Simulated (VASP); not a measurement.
# TaO3 (Pm-3m) in VASP: notebook

Runs on TaO3. Level: r2SCAN. Tasks: single point.

All numbers are computed with VASP 6.6.1; they aren't measurements. Logs are shortened: lines on timing, memory, paths and dates and some standing lists are left out, and cuts for length are marked.

## Step 1: The cell of the first run

Symmetry: Pm-3m, No. 221, cubic system. Conventional cell: a = 3.928 Å, b = 3.928 Å, c = 3.928 Å, α = 90.00°, β = 90.00°, γ = 90.00°. Within 2.6 Å of Ta (site symmetry m-3m) lie 6 O at 1.96 Å. O (site symmetry 4/mmm) has 2 Ta at 1.96 Å within 2.6 Å.

## Step 2: Single point, r2SCAN, collinear spin, ferromagnetic start

Input file POSCAR:

```
TaO3
1.0
    3.9276404777      0.0000000000      0.0000000000
    0.0000000000      3.9276404777      0.0000000000
    0.0000000000      0.0000000000      3.9276404777
Ta O
1 3
Direct
    0.5000000000      0.5000000000      0.5000000000
    0.0000000000      0.5000000000      0.5000000000
    0.5000000000      0.5000000000      0.0000000000
    0.5000000000      0.0000000000      0.5000000000
```

Input file INCAR.step1:

```
SYSTEM = TaO3
PREC = Accurate ; ENCUT = 520
ISMEAR = 0 ; SIGMA = 0.1
LREAL = .FALSE. ; LASPH = .TRUE.
NELM = 150 ; ISPIN = 2
MAGMOM = 0 0.38 0.38 0.38 ; LMAXMIX = 4
NBANDS = 26 ; GGA = PE
ALGO = Normal ; EDIFF = 1E-4
LWAVE = .TRUE. ; LCHARG = .FALSE.
```

Input file INCAR.step2:

```
SYSTEM = TaO3
PREC = Accurate ; ENCUT = 520
EDIFF = 1E-6 ; ISMEAR = 0
SIGMA = 0.1 ; LREAL = .FALSE.
LASPH = .TRUE. ; NELM = 150
ALGO = Normal ; ISIF = 2
LWAVE = .FALSE. ; LCHARG = .FALSE.
ISPIN = 2 ; MAGMOM = 0 0.38 0.38 0.38
LORBIT = 11 ; LMAXMIX = 4
METAGGA = R2SCAN ; LMIXTAU = .TRUE.
NBANDS = 26 ; ISTART = 1
```

Input file KPOINTS:

```
Automatic mesh
0
G
  10 10 10
  0 0 0
```

Potentials or basis: VASP PAW PBE potentials, release 64 (Ta_pv, O).

Started as:

```bash
$ cat potpaw_PBE.64/Ta_pv/POTCAR potpaw_PBE.64/O/POTCAR > POTCAR
$ cp INCAR.step1 INCAR
$ mpirun -np 1 vasp_std > vasp.out
$ cp INCAR.step2 INCAR
$ mpirun -np 1 vasp_std > vasp.out
```

OUTCAR:

```text
SYSTEM = TaO3
   PREC = Accurate
   ENCUT = 520
   EDIFF = 1E-6
   ISMEAR = 0
   LREAL = .FALSE.
   LASPH = .TRUE.
   NELM = 150
   ISIF = 2
   ISPIN = 2
   LORBIT = 11
   METAGGA = R2SCAN
   ISTART = 1

 ion  position               nearest neighbor table
   1  0.500  0.500  0.500-   2 1.96   3 1.96   4 1.96   3 1.96   4 1.96   2 1.96
   2  0.000  0.500  0.500-   1 1.96   1 1.96
   3  0.500  0.500  0.000-   1 1.96   1 1.96
   4  0.500  0.000  0.500-   1 1.96   1 1.96

  LATTYP: Found a simple cubic cell.
 ALAT       =     3.9276404777

  Lattice vectors:

 A1 = (   3.9276404777,   0.0000000000,   0.0000000000)
 A2 = (   0.0000000000,   3.9276404777,   0.0000000000)
 A3 = (   0.0000000000,   0.0000000000,   3.9276404777)

Analysis of symmetry for initial positions (statically):
=====================================================================
 Subroutine PRICEL returns:
 Original cell was already a primitive cell.

 Routine SETGRP: Setting up the symmetry group for a
 simple cubic supercell.

 Subroutine GETGRP returns: Found 48 space group operations
 (whereof 48 operations were pure point group operations)
 out of a pool of 48 trial point group operations.

The static configuration has the point symmetry O_h .

Analysis of symmetry for dynamics (positions and initial velocities):
=====================================================================
 Subroutine PRICEL returns:
 Original cell was already a primitive cell.

 Routine SETGRP: Setting up the symmetry group for a
 simple cubic supercell.

 Subroutine GETGRP returns: Found 48 space group operations
 (whereof 48 operations were pure point group operations)
 out of a pool of 48 trial point group operations.

The dynamic configuration has the point symmetry O_h .

Analysis of structural, dynamic, and magnetic symmetry:
=====================================================================
 Subroutine PRICEL returns:
 Original cell was already a primitive cell.

 Routine SETGRP: Setting up the symmetry group for a
 simple cubic supercell.

 Subroutine GETGRP returns: Found 48 space group operations
 (whereof 48 operations were pure point group operations)
 out of a pool of 48 trial point group operations.

The overall configuration has the point symmetry O_h .

 Subroutine INISYM returns: Found 48 space group operations
 (whereof 48 operations are pure point group operations),
 and found     1 'primitive' translations

----------------------------------------------------------------------------------------

                                     Primitive cell

  volume of cell :      60.5892

  direct lattice vectors                    reciprocal lattice vectors
     3.927640478  0.000000000  0.000000000     0.254605788  0.000000000  0.000000000
     0.000000000  3.927640478  0.000000000     0.000000000  0.254605788  0.000000000
     0.000000000  0.000000000  3.927640478     0.000000000  0.000000000  0.254605788

  length of vectors
     3.927640478  3.927640478  3.927640478     0.254605788  0.254605788  0.254605788

  position of ions in fractional coordinates (direct lattice)
     0.500000000  0.500000000  0.500000000
     0.000000000  0.500000000  0.500000000
     0.500000000  0.500000000  0.000000000
     0.500000000  0.000000000  0.500000000

  ion indices of the primitive-cell ions
   primitive index   ion index
                 1           1
                 2           2
                 3           3
                 4           4

----------------------------------------------------------------------------------------

 KPOINTS: Automatic mesh

Automatic generation of k-mesh.
 Grid dimensions read from file:
 generate k-points for:   10   10   10

 Generating k-lattice:

  Cartesian coordinates                     Fractional coordinates (reciprocal lattice)
     0.025460579  0.000000000  0.000000000     0.100000000  0.000000000  0.000000000
     0.000000000  0.025460579  0.000000000     0.000000000  0.100000000  0.000000000
     0.000000000  0.000000000  0.025460579     0.000000000  0.000000000  0.100000000

  Length of vectors
     0.025460579  0.025460579  0.025460579

  Shift w.r.t. Gamma in fractional coordinates (k-lattice)
     0.000000000  0.000000000  0.000000000

 Subroutine IBZKPT returns following result:
 ===========================================

 Found     56 irreducible k-points:

 Following reciprocal coordinates:
            Coordinates               Weight
  0.000000  0.000000  0.000000      1.000000
  0.100000  0.000000  0.000000      6.000000
  0.200000  0.000000  0.000000      6.000000
  0.300000  0.000000  0.000000      6.000000
  0.400000  0.000000  0.000000      6.000000
  0.500000  0.000000  0.000000      3.000000
[... 16 lines left out ...]
  0.200000  0.100000  0.100000     24.000000
  0.300000  0.100000  0.100000     24.000000
 [... further k-points ...]
   k-points           NKPTS =     56   k-points in BZ     NKDIM =     56   number of bands    NBANDS=     26
   number of dos      NEDOS =    301   number of ions     NIONS =      4
   total plane-waves  NPLWV =  27000
   dimension x,y,z NGX =    30 NGY =   30 NGZ =   30
   dimension x,y,z NGXF=    60 NGYF=   60 NGZF=   60
   ions per type =               1   3
   NGX,Y,Z   is equivalent  to a cutoff of  12.70, 12.70, 12.70 a.u.
   NGXF,Y,Z  is equivalent  to a cutoff of  25.40, 25.40, 25.40 a.u.
 SYSTEM =  TaO3
   PREC   = accura    normal or accurate (medium, high low for compatibility)
   ISTART =      1    job   : 0-new  1-cont  2-samecut
   ICHARG =      0    charge: 1-file 2-atom 10-const
   ISPIN  =      2    spin polarized calculation?
   LNONCOLLINEAR =      F non collinear calculations
   LSORBIT =      F    spin-orbit coupling
   LASPH  =      T    aspherical Exc in radial PAW
   ENCUT  =  520.0 eV  38.22 Ry    6.18 a.u.   7.30  7.30  7.30*2*pi/ulx,y,z
   NELM   =    150;   NELMIN=  2; NELMDL=  0     # of ELM steps
   EDIFF  = 0.1E-05   stopping-criterion for ELM
   LREAL  =      F    real-space projection
   EDIFFG = 0.1E-04   stopping-criterion for IOM
   NSW    =      0    number of steps for IOM
   IBRION =     -1    ionic relax: 0-MD 1-quasi-New 2-CG
   NFREE  =      0    steps in history (QN), initial steepest desc. (CG)
   ISIF   =      2    stress and relaxation
   ISYM   =      2    0-nonsym 1-usesym 2-fastsym
   POTIM  = 0.5000    time-step for ionic-motion
   TEBEG  =    0.0;   TEEND  =   0.0 temperature during run
   PSTRESS=    0.0 pullay stress
   NELECT =      29.0000    total number of electrons
   NUPDOWN=      -1.0000    fix difference up-down
   EMIN   =  10.00;   EMAX   =-10.00  energy-range for DOS
   EFERMI =   0.00;   METHOD = LEGACY
   ISMEAR =     0;   SIGMA  =   0.10  broadening in eV -4-tet -1-fermi 0-gaus
   EFERMI_NEDOS =   21; number of points for ismear=-14 and -15
   IALGO  =     38    algorithm
   IMIX   =      4    mixing-type and parameters
     AMIX     =   0.40;   BMIX     =  1.00
     AMIX_MAG =   1.60;   BMIX_MAG =  1.00
  volume/ion in A,a.u.               =      15.15       102.22
  Fermi-wavevector in a.u.,A,eV,Ry     =   1.280587  2.419959 22.312237  1.639903
  Thomas-Fermi vector in A             =   2.413006
   LORBIT       =     11    0 simple, 1 ext, 2 COOP (PROOUT), +10 PAW based schemes
   METAGGA = R2SCAN    functional components
   LHFCALC =     F    Hartree Fock is set to
   AEXX    =    0.0000 exact exchange contribution
   IVDW    =     0    specifies the selected vdW correction
   LEPSILON=     F    determine dielectric tensor
   LRPA    =     F    only Hartree local field effects (RPA)
 spin polarized calculation
 Gauss-broadening in eV      SIGMA  =   0.10
  energy-cutoff  :      520.00
  volume of cell :       60.59
 maximum number of plane-waves:      1654
 NGX is ok and might be reduce to    30
   NGX = 15   NGY = 15   NGZ = 15

 number of electron      29.0000000 magnetization       0.9999915

 Free energy of the ion-electron system (eV)
  ---------------------------------------------------
  ext. energy  EPLUGINS =         0.00000000
  ---------------------------------------------------
  free energy    TOTEN  =       -76.12585574 eV

  energy without entropy =      -76.11441362  energy(sigma->0) =      -76.12013468

 E-fermi :  -1.0139     XC(G=0):  -9.8411

 val. band max:       -1.0482065436   @ k =   0.5000   0.5000   0.2000
 cond. band min:      -1.0060481729   @ k =   0.3000   0.2000   0.0000
 fundamental gap:      0.0421583707
 Fermi energy:        -1.0139394905

 spin component 1

 k-point     1 :       0.0000    0.0000    0.0000
  band No.  band energies     occupation
      1     -35.8436      1.00000
      2     -35.8436      1.00000
      3     -35.8436      1.00000
      4     -19.9785      1.00000
      5     -19.3390      1.00000
      6     -19.3390      1.00000
[... 18 lines left out ...]
     25      14.4962      0.00000
     26      16.1418      0.00000
[... 644 lines left out ...]
      4     -19.6631      1.00000
      5     -19.2363      1.00000
      6     -18.7157      1.00000
[... 18 lines left out ...]
     25      14.6680      0.00000
     26      16.4672      0.00000

 [... further k-points ...]

 spin component 2

 k-point     1 :       0.0000    0.0000    0.0000
  band No.  band energies     occupation
      1     -35.9470      1.00000
      2     -35.9470      1.00000
      3     -35.9470      1.00000
      4     -19.2841      1.00000
      5     -18.5997      1.00000
      6     -18.5997      1.00000
[... 18 lines left out ...]
     25      14.5052      0.00000
     26      16.3946      0.00000
[... 644 lines left out ...]
      4     -18.9520      1.00000
      5     -18.4935      1.00000
      6     -17.9571      1.00000
[... 18 lines left out ...]
     25      14.7629      0.00000
     26      16.5122      0.00000

 [... further k-points ...]
[... 5 lines left out ...]
  --------------------------------------------------------------------------------------
  -------------------------------------------------------------------------------------
  Total        0.2950755      0.2950755      0.2950755     -0.0000000     -0.0000000      0.0000000
  in kB        7.8027657      7.8027657      7.8027657     -0.0000000     -0.0000000      0.0000000
  external PRESSURE =       7.8027657 kB  Pullay stress =       0.0000000 kB

 VOLUME and BASIS-vectors are now :
 -----------------------------------------------------------------------------
  energy-cutoff  :      520.00
  volume of cell :       60.59
      direct lattice vectors                 reciprocal lattice vectors
     3.927640478  0.000000000  0.000000000     0.254605788  0.000000000  0.000000000
     0.000000000  3.927640478  0.000000000     0.000000000  0.254605788  0.000000000
     0.000000000  0.000000000  3.927640478     0.000000000  0.000000000  0.254605788

 POSITION                                       TOTAL-FORCE (eV/Angst)
 -----------------------------------------------------------------------------------
      1.96382      1.96382      1.96382         0.000000      0.000000      0.000000
      0.00000      1.96382      1.96382         0.000000      0.000000      0.000000
      1.96382      1.96382      0.00000         0.000000      0.000000      0.000000
      1.96382      0.00000      1.96382         0.000000      0.000000      0.000000
 -----------------------------------------------------------------------------------
    total drift:                                0.000000      0.000000     -0.000000

  FREE ENERGIE OF THE ION-ELECTRON SYSTEM (eV)
  ---------------------------------------------------
  free  energy   TOTEN  =       -76.1258557447 eV

  energy  without entropy=      -76.1144136172  energy(sigma->0) =      -76.12013468

 total charge

# of ion       s       p       d       tot
------------------------------------------
    1        0.370   6.383   2.040   8.793
    2        1.584   3.463   0.000   5.046
    3        1.584   3.463   0.000   5.046
    4        1.584   3.463   0.000   5.046
--------------------------------------------------
tot          5.121  16.771   2.040  23.932

 magnetization (x)

# of ion       s       p       d       tot
------------------------------------------
    1       -0.006  -0.009  -0.124  -0.139
    2        0.006   0.327   0.000   0.333
    3        0.006   0.327   0.000   0.333
    4        0.006   0.327   0.000   0.333
--------------------------------------------------
tot          0.012   0.972  -0.124   0.860
```

Wall time 5.9 min (1 thread of Intel Xeon Platinum 8488C (Sapphire Rapids), shared host); peak memory 0.28 GiB.

What came out:

| Property | Result |
| --- | --- |
| Free energy | -76.1259 eV |
| Pressure | 0.8 GPa |
| Band gap on the k mesh | zero (filled and empty bands overlap) |
| Net moment | 1.00 μB per cell |
| Site moments | Ta -0.14; O +0.33 μB |
| Valence electrons inside the program's atomic spheres | Ta 8.79; O 5.05 |

Levels at points of the mesh, in eV from the Fermi level:
Spin up:
| k point | band 13 | band 14 | band 15 | band 16 | band 17 | band 18 |
| --- | --- | --- | --- | --- | --- | --- |
| (0.00, 0.00, 0.00) | -0.98 | -0.98 | -0.98 | 3.42 | 3.42 | 3.42 |
| (0.50, 0.00, 0.00) | -1.57 | -1.07 | -1.07 | 3.49 | 5.94 | 5.94 |
| (0.50, 0.50, 0.00) | -1.93 | -1.75 | -0.37 | 5.99 | 5.99 | 7.48 |
| (0.50, 0.50, 0.50) | -0.36 | -0.36 | -0.36 | 7.52 | 7.52 | 7.52 |
Spin down:
```tsv
k point	band 10	band 11	band 12	band 13	band 14	band 15	band 16	band 17	band 18	band 19
(0.00, 0.00, 0.00)	-0.32	-0.32	-0.32	-0.29	-0.29	-0.29	3.25	3.25	3.25	7.26
(0.50, 0.00, 0.00)	-1.81	-1.81	-1.53	-0.59	-0.28	-0.28	3.32	6.17	6.17	7.88
(0.50, 0.50, 0.00)	-2.07	-2.07	-1.45	-1.01	-1.01	0.76	6.20	6.20	7.69	9.12
(0.50, 0.50, 0.50)	-3.93	-3.93	-3.93	0.77	0.77	0.77	7.71	7.71	7.71	9.69
```

Caveat: the PAW data sets were made with another functional, which shifts forces and pressure a little; spin-orbit coupling is left out, which moves the levels of the heavy elements.

(Part 1 of 2 ends here.)

The gap in the log of VASP goes by the Fermi energy; the results here count the filled bands.